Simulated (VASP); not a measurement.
# Zr8CO16 (a cell with a defect) in VASP: further runs, part 2 of 2

VASP 6.6.1.

**4. Single point, PBE**

Contents of INCAR:

```
SYSTEM = Zr8CO16
  PREC = Accurate
  ENCUT = 520
  EDIFF = 1E-6
  ISMEAR = 0
  SIGMA = 0.02
  LREAL = .False.
  LASPH = .True.
  NELM = 120
  ALGO = Normal
  ISIF = 2
  LWAVE = .False.
  LCHARG = .False.
  GGA = PE
  NBANDS = 116
  GGA_COMPAT = .False.
```

Contents of KPOINTS:

```
Automatic mesh
0
Gamma
  2 2 2
  0 0 0
```

Contents of POSCAR:

```
Zr8CO16
1.0
    0.0000000000     -7.2420009765      0.0000000000
    7.2420009765      0.0000000000      0.0000000000
   -3.6210004882      3.6210004882      5.2824377990
Zr O C
8 16 1
Direct
    0.5180039167      0.5176964050      0.0228447555
    1.0054384950      0.4848343122     -0.0199053929
    0.4931935905     -0.0127084402     -0.0074552700
    0.9939653990      0.0208670767     -0.0016933470
    0.4966295278      0.5085700122      0.4846764122
    0.0237511736      0.5069087997      0.5152490391
    0.5260765526      0.0017568221      0.5419681422
    0.0020249873      0.0139986117      0.4837516498
    0.3829262775      0.6496810054      0.2848777510
    0.8983241251      0.6644641732      0.3296915300
    0.3942298141      0.1439395965      0.3173495011
    0.8517381878      0.1515625020      0.2729228540
    0.6660992328      0.3619701659      0.8391954943
    0.1620490258      0.3857296087      0.7876022697
    0.6545127807      0.8771280504      0.7811686871
    0.1514696410      0.8494695469      0.8350159846
    0.8243097815      0.5314015083      0.6699577231
    0.3768669136      0.5953516950      0.7156462875
    0.8867211708      0.1101849596      0.7227744358
    0.3234464935      0.0040322863      0.6820691766
    0.1037816834      0.3708498606      0.2174556604
    0.5421884683      0.3332209461      0.1720254993
    0.0888021695      0.8502748644      0.1800655372
    0.6089894738      0.8565633150      0.2220105649
    0.2413402288      0.1025089854      0.3738773792
```

Potentials or basis: VASP PAW PBE potentials, release 64 (Zr_sv, O, C).

Started as:

```
$ cat potpaw_PBE.64/Zr_sv/POTCAR potpaw_PBE.64/O/POTCAR potpaw_PBE.64/C/POTCAR > POTCAR
$ mpirun -np 1 vasp_std > vasp.out
```

OUTCAR:

```text
SYSTEM = Zr8CO16
   PREC = Accurate
   ENCUT = 520
   EDIFF = 1E-6
   ISMEAR = 0
   LREAL = .False.
   LASPH = .True.
   NELM = 120
   ISIF = 2
   GGA = PE

 ion  position               nearest neighbor table
   1  0.518  0.518  0.023-  24 2.03  13 2.04  22 2.07  14 2.13  10 2.31  18 2.33   9 2.37   5 3.51
                             3 3.51   2 3.57   8 3.61   6 3.65   7 3.67   2 3.69   7 3.70   6 3.71
   2  0.005  0.485  0.980-  14 2.09  21 2.11  13 2.12  23 2.20  17 2.20  19 2.24   9 2.29  10 2.75
                             4 3.43   7 3.54   8 3.55   1 3.57   6 3.57   5 3.58   1 3.69   5 3.78
   3  0.493  0.987  0.993-  20 2.06  22 2.10  16 2.12  24 2.15  12 2.17  15 2.23  18 2.35  11 2.56
                             7 3.49   6 3.50   1 3.51   8 3.59   4 3.61   4 3.64   5 3.65   5 3.72
   4  0.994  0.021  0.998-  16 2.04  15 2.04  21 2.09  23 2.12  25 2.17  19 2.21  11 2.44  12 2.49
                            17 2.93   7 3.33   2 3.43   8 3.57   6 3.59   3 3.61   5 3.64   3 3.64
   5  0.497  0.509  0.485-  17 2.03   9 2.04  18 2.11  22 2.21  11 2.22  15 2.24  21 2.35  25 2.98
                             7 3.38   1 3.51   6 3.54   2 3.58   4 3.64   3 3.65   6 3.71   3 3.72
   6  0.024  0.507  0.515-  10 2.07  18 2.12  12 2.16  16 2.16  17 2.20  21 2.29  14 2.35  22 2.89
                             8 3.46   3 3.50   5 3.54   2 3.57   4 3.59   1 3.65   1 3.71   5 3.71
   7  0.526  0.002  0.542-   9 2.12  20 2.17  25 2.17  15 2.17  19 2.18  13 2.19  11 2.20  24 2.44
                            23 2.67   4 3.33   5 3.38   3 3.49   2 3.54   8 3.61   1 3.67   8 3.68
   8  0.002  0.014  0.484-  20 2.08  12 2.11  19 2.12  10 2.14  14 2.26  24 2.36  23 2.36  25 2.44
                             6 3.46   2 3.55   4 3.57   3 3.59   1 3.61   7 3.61   7 3.68   1 3.76
   9  0.383  0.650  0.285-   5 2.04   7 2.12   2 2.29   1 2.37
  10  0.898  0.664  0.330-   6 2.07   8 2.14   1 2.31   2 2.75
  11  0.394  0.144  0.317-  25 1.44   7 2.20   5 2.22   4 2.44   3 2.56
  12  0.852  0.152  0.273-   8 2.11   6 2.16   3 2.17   4 2.49
  13  0.666  0.362  0.839-   1 2.04   2 2.12   7 2.19
  14  0.162  0.386  0.788-   2 2.09   1 2.13   8 2.26   6 2.35
  15  0.655  0.877  0.781-   4 2.04   7 2.17   3 2.23   5 2.24
  16  0.151  0.849  0.835-   4 2.04   3 2.12   6 2.16
  17  0.824  0.531  0.670-   5 2.03   6 2.20   2 2.20   4 2.93
  18  0.377  0.595  0.716-   5 2.11   6 2.12   1 2.33   3 2.35
  19  0.887  0.110  0.723-   8 2.12   7 2.18   4 2.21   2 2.24
  20  0.323  0.004  0.682-   3 2.06   8 2.08   7 2.17
  21  0.104  0.371  0.217-   4 2.09   2 2.11   6 2.29   5 2.35
  22  0.542  0.333  0.172-   1 2.07   3 2.10   5 2.21   6 2.89
  23  0.089  0.850  0.180-  25 1.57   4 2.12   2 2.20   8 2.36   7 2.67
[... 206 lines left out ...]

 number of electron     196.0000005 magnetization

 Free energy of the ion-electron system (eV)
  ---------------------------------------------------
  ext. energy  EPLUGINS =         0.00000000
  ---------------------------------------------------
  free energy    TOTEN  =      -232.28632080 eV

  energy without entropy =     -232.28632080  energy(sigma->0) =     -232.28632080

 E-fermi :   8.2738     XC(G=0): -11.6578

 val. band max:        8.1123302935   @ k =   0.0000   0.5000   0.5000
 cond. band min:      10.3381817346   @ k =   0.0000   0.0000   0.0000
 fundamental gap:      2.2258514411
 Fermi energy:         8.2738416234

 k-point     1 :       0.0000    0.0000    0.0000
  band No.  band energies     occupation
      1     -41.4178      2.00000
      2     -41.1820      2.00000
      3     -41.1605      2.00000
      4     -41.1009      2.00000
      5     -40.9673      2.00000
      6     -40.9495      2.00000
[... 893 lines left out ...]
    109      11.7062      0.00000
    110      11.7733      0.00000
 [bands above 110 left out]

------------------------ aborting loop because EDIFF is reached ----------------------------------------

  FORCE on cell =-STRESS in cart. coord.  units (eV):
  Direction    XX          YY          ZZ          XY          YZ          ZX
  --------------------------------------------------------------------------------------
  -------------------------------------------------------------------------------------
  Total       16.9178055      8.1373344     10.3804793      2.3112416     -3.5196324     -5.1252655
  in kB       97.8369848     47.0588374     60.0311192     13.3660899    -20.3543080    -29.6398090
  external PRESSURE =      68.3089805 kB  Pullay stress =       0.0000000 kB

 VOLUME and BASIS-vectors are now :
 -----------------------------------------------------------------------------
  energy-cutoff  :      520.00
  volume of cell :      277.05
      direct lattice vectors                 reciprocal lattice vectors
     0.000000000 -7.242000976  0.000000000     0.000000000 -0.138083384  0.094653268
     7.242000976  0.000000000  0.000000000     0.138083384  0.000000000  0.094653268
    -3.621000488  3.621000488  5.282437799     0.000000000  0.000000000  0.189306536

 POSITION                                       TOTAL-FORCE (eV/Angst)
 -----------------------------------------------------------------------------------
      3.66644     -3.66866      0.12068         0.036856     -0.017446      0.054955
     -0.03775      3.50954      5.17729         0.050420     -0.054915     -0.021773
      3.55596      0.02230      5.24306        -0.010156     -0.005823      0.021903
     -3.46375     -3.58343      5.27349         0.047723      0.009381      0.007962
      1.92805     -1.84158      2.56027         0.063468     -0.008048     -0.042620
      1.80532      1.69371      2.72177         0.004530     -0.052597      0.033084
[... 17 lines left out ...]
      5.39933     -3.60640      1.17276         0.084455     -0.029589      0.026005
     -0.61144     -0.39398      1.97498         0.092287      0.105684     -0.018071
 -----------------------------------------------------------------------------------
    total drift:                               -0.000286      0.000018     -0.000637

  FREE ENERGIE OF THE ION-ELECTRON SYSTEM (eV)
  ---------------------------------------------------
  free  energy   TOTEN  =      -232.2863208030 eV

  energy  without entropy=     -232.2863208030  energy(sigma->0) =     -232.28632080
```

OSZICAR:

```text
N       E                     dE             d eps       ncg     rms          rms(c)
DAV:   1     0.199699901464E+04    0.19970E+04   -0.11056E+05  1856   0.173E+03
DAV:   2    -0.928052977091E+02   -0.20898E+04   -0.20270E+04  2224   0.489E+02
DAV:   3    -0.266039311668E+03   -0.17323E+03   -0.17237E+03  2288   0.135E+02
DAV:   4    -0.278907017114E+03   -0.12868E+02   -0.12857E+02  3048   0.298E+01
DAV:   5    -0.279804977935E+03   -0.89796E+00   -0.89789E+00  2448   0.548E+00    0.730E+01
DAV:   6    -0.231714182371E+03    0.48091E+02   -0.26009E+02  2256   0.522E+01    0.309E+01
DAV:   7    -0.232299655984E+03   -0.58547E+00   -0.21275E+01  2656   0.133E+01    0.165E+01
DAV:   8    -0.232287292265E+03    0.12364E-01   -0.18339E+00  2192   0.469E+00    0.265E+00
DAV:   9    -0.232283207564E+03    0.40847E-02   -0.47027E-01  2384   0.200E+00    0.104E+00
DAV:  10    -0.232284178994E+03   -0.97143E-03   -0.70785E-02  2296   0.922E-01    0.405E-01
DAV:  11    -0.232286346539E+03   -0.21675E-02   -0.11426E-02  2376   0.379E-01    0.201E-01
DAV:  12    -0.232286262122E+03    0.84418E-04   -0.36672E-03  2272   0.197E-01    0.562E-02
DAV:  13    -0.232286307100E+03   -0.44978E-04   -0.59195E-04  2144   0.832E-02    0.381E-02
DAV:  14    -0.232286323464E+03   -0.16365E-04   -0.14657E-04  2400   0.393E-02    0.294E-02
DAV:  15    -0.232286321287E+03    0.21775E-05   -0.72364E-05  2064   0.278E-02    0.100E-02
DAV:  16    -0.232286320803E+03    0.48391E-06   -0.55832E-06  1976   0.861E-03
   1 F= -.23228632E+03 E0= -.23228632E+03  d E =-.671349E-31
```

stdout:

```text
POSCAR found type information on POSCAR ZrO C
 POSCAR found :  3 types and      25 ions
 scaLAPACK will be used
 -----------------------------------------------------------------------------
|                                                                             |
|                                                                             |
|     You have a (more or less) 'large supercell' and for larger cells it     |
|     might be more efficient to use real-space projection operators.         |
|     Therefore, try LREAL= Auto in the INCAR file.                           |
|     Mind: For very accurate calculation, you might also keep the            |
|     reciprocal projection scheme (i.e. LREAL=.FALSE.).                      |
|                                                                             |
 -----------------------------------------------------------------------------

 LDA part: xc-table for (Slater+PW92), standard interpolation
 POSCAR, INCAR and KPOINTS ok, starting setup
 FFT: planning ... GRIDC
 FFT: planning ... GRID_SOFT
 FFT: planning ... GRID
 WAVECAR not read
 entering main loop
```

It took 15 min on 1 thread of Oxide Virtual Turin-like, shared host; peak memory 0.46 GiB.

What came out:

```yaml
Free_energy: -232.2863 eV
Pressure: 6.8 GPa
Largest_force: 0.215 eV/Å
Band_gap_on_the_k_mesh: 2.23 eV
```

Forces on the atoms (eV/Å):
```
Zr   0.037 -0.017  0.055
Zr   0.050 -0.055 -0.022
Zr  -0.010 -0.006  0.022
Zr   0.048  0.009  0.008
Zr   0.063 -0.008 -0.043
Zr   0.005 -0.053  0.033
Zr   0.020  0.024  0.072
Zr   0.043 -0.047 -0.019
O    0.115 -0.029 -0.021
O   -0.029  0.142  0.046
O   -0.016 -0.036  0.066
O    0.094 -0.022 -0.016
O   -0.082 -0.014  0.057
O   -0.048 -0.048 -0.009
O   -0.060  0.007 -0.009
O   -0.088 -0.017  0.090
O   -0.069 -0.034 -0.076
O   -0.061 -0.025  0.012
O   -0.018 -0.030 -0.017
O   -0.121 -0.025 -0.082
O    0.074 -0.065  0.032
O   -0.056  0.194 -0.074
O   -0.069  0.078 -0.113
O    0.084 -0.030  0.026
C    0.092  0.106 -0.018
```

Levels at points of the mesh, in eV from the valence-band top:
| k point | band 94 | band 95 | band 96 | band 97 | band 98 | band 99 | band 100 | band 101 | band 102 | band 103 |
| --- | --- | --- | --- | --- | --- | --- | --- | --- | --- | --- |
| (0.00, 0.00, 0.00) | -2.01 | -1.89 | -1.74 | -1.43 | -0.23 | 2.23 | 2.40 | 2.41 | 2.66 | 2.80 |
| (0.50, 0.00, 0.00) | -2.19 | -2.07 | -1.74 | -1.31 | -0.12 | 2.45 | 2.48 | 2.63 | 2.70 | 2.83 |
| (0.00, 0.50, 0.50) | -2.21 | -2.09 | -1.84 | -1.20 | 0.00 | 2.35 | 2.52 | 2.63 | 2.80 | 2.95 |
| (0.50, 0.00, 0.50) | -2.12 | -1.95 | -1.82 | -1.37 | -0.07 | 2.35 | 2.52 | 2.61 | 2.84 | 2.92 |
| (0.00, 0.50, 0.00) | -2.14 | -2.08 | -1.85 | -1.25 | -0.16 | 2.37 | 2.39 | 2.64 | 2.78 | 2.83 |
| (0.50, 0.50, 0.00) | -1.98 | -1.82 | -1.69 | -1.33 | -0.02 | 2.30 | 2.48 | 2.77 | 2.87 | 2.90 |
| (0.50, 0.50, 0.50) | -1.99 | -1.95 | -1.82 | -1.27 | -0.14 | 2.40 | 2.52 | 2.57 | 2.72 | 2.85 |
| (0.00, 0.00, 0.50) | -2.07 | -1.94 | -1.85 | -1.28 | -0.06 | 2.27 | 2.54 | 2.59 | 2.69 | 2.83 |

Caveat: the k points lie up to 0.53 Å⁻¹ apart.
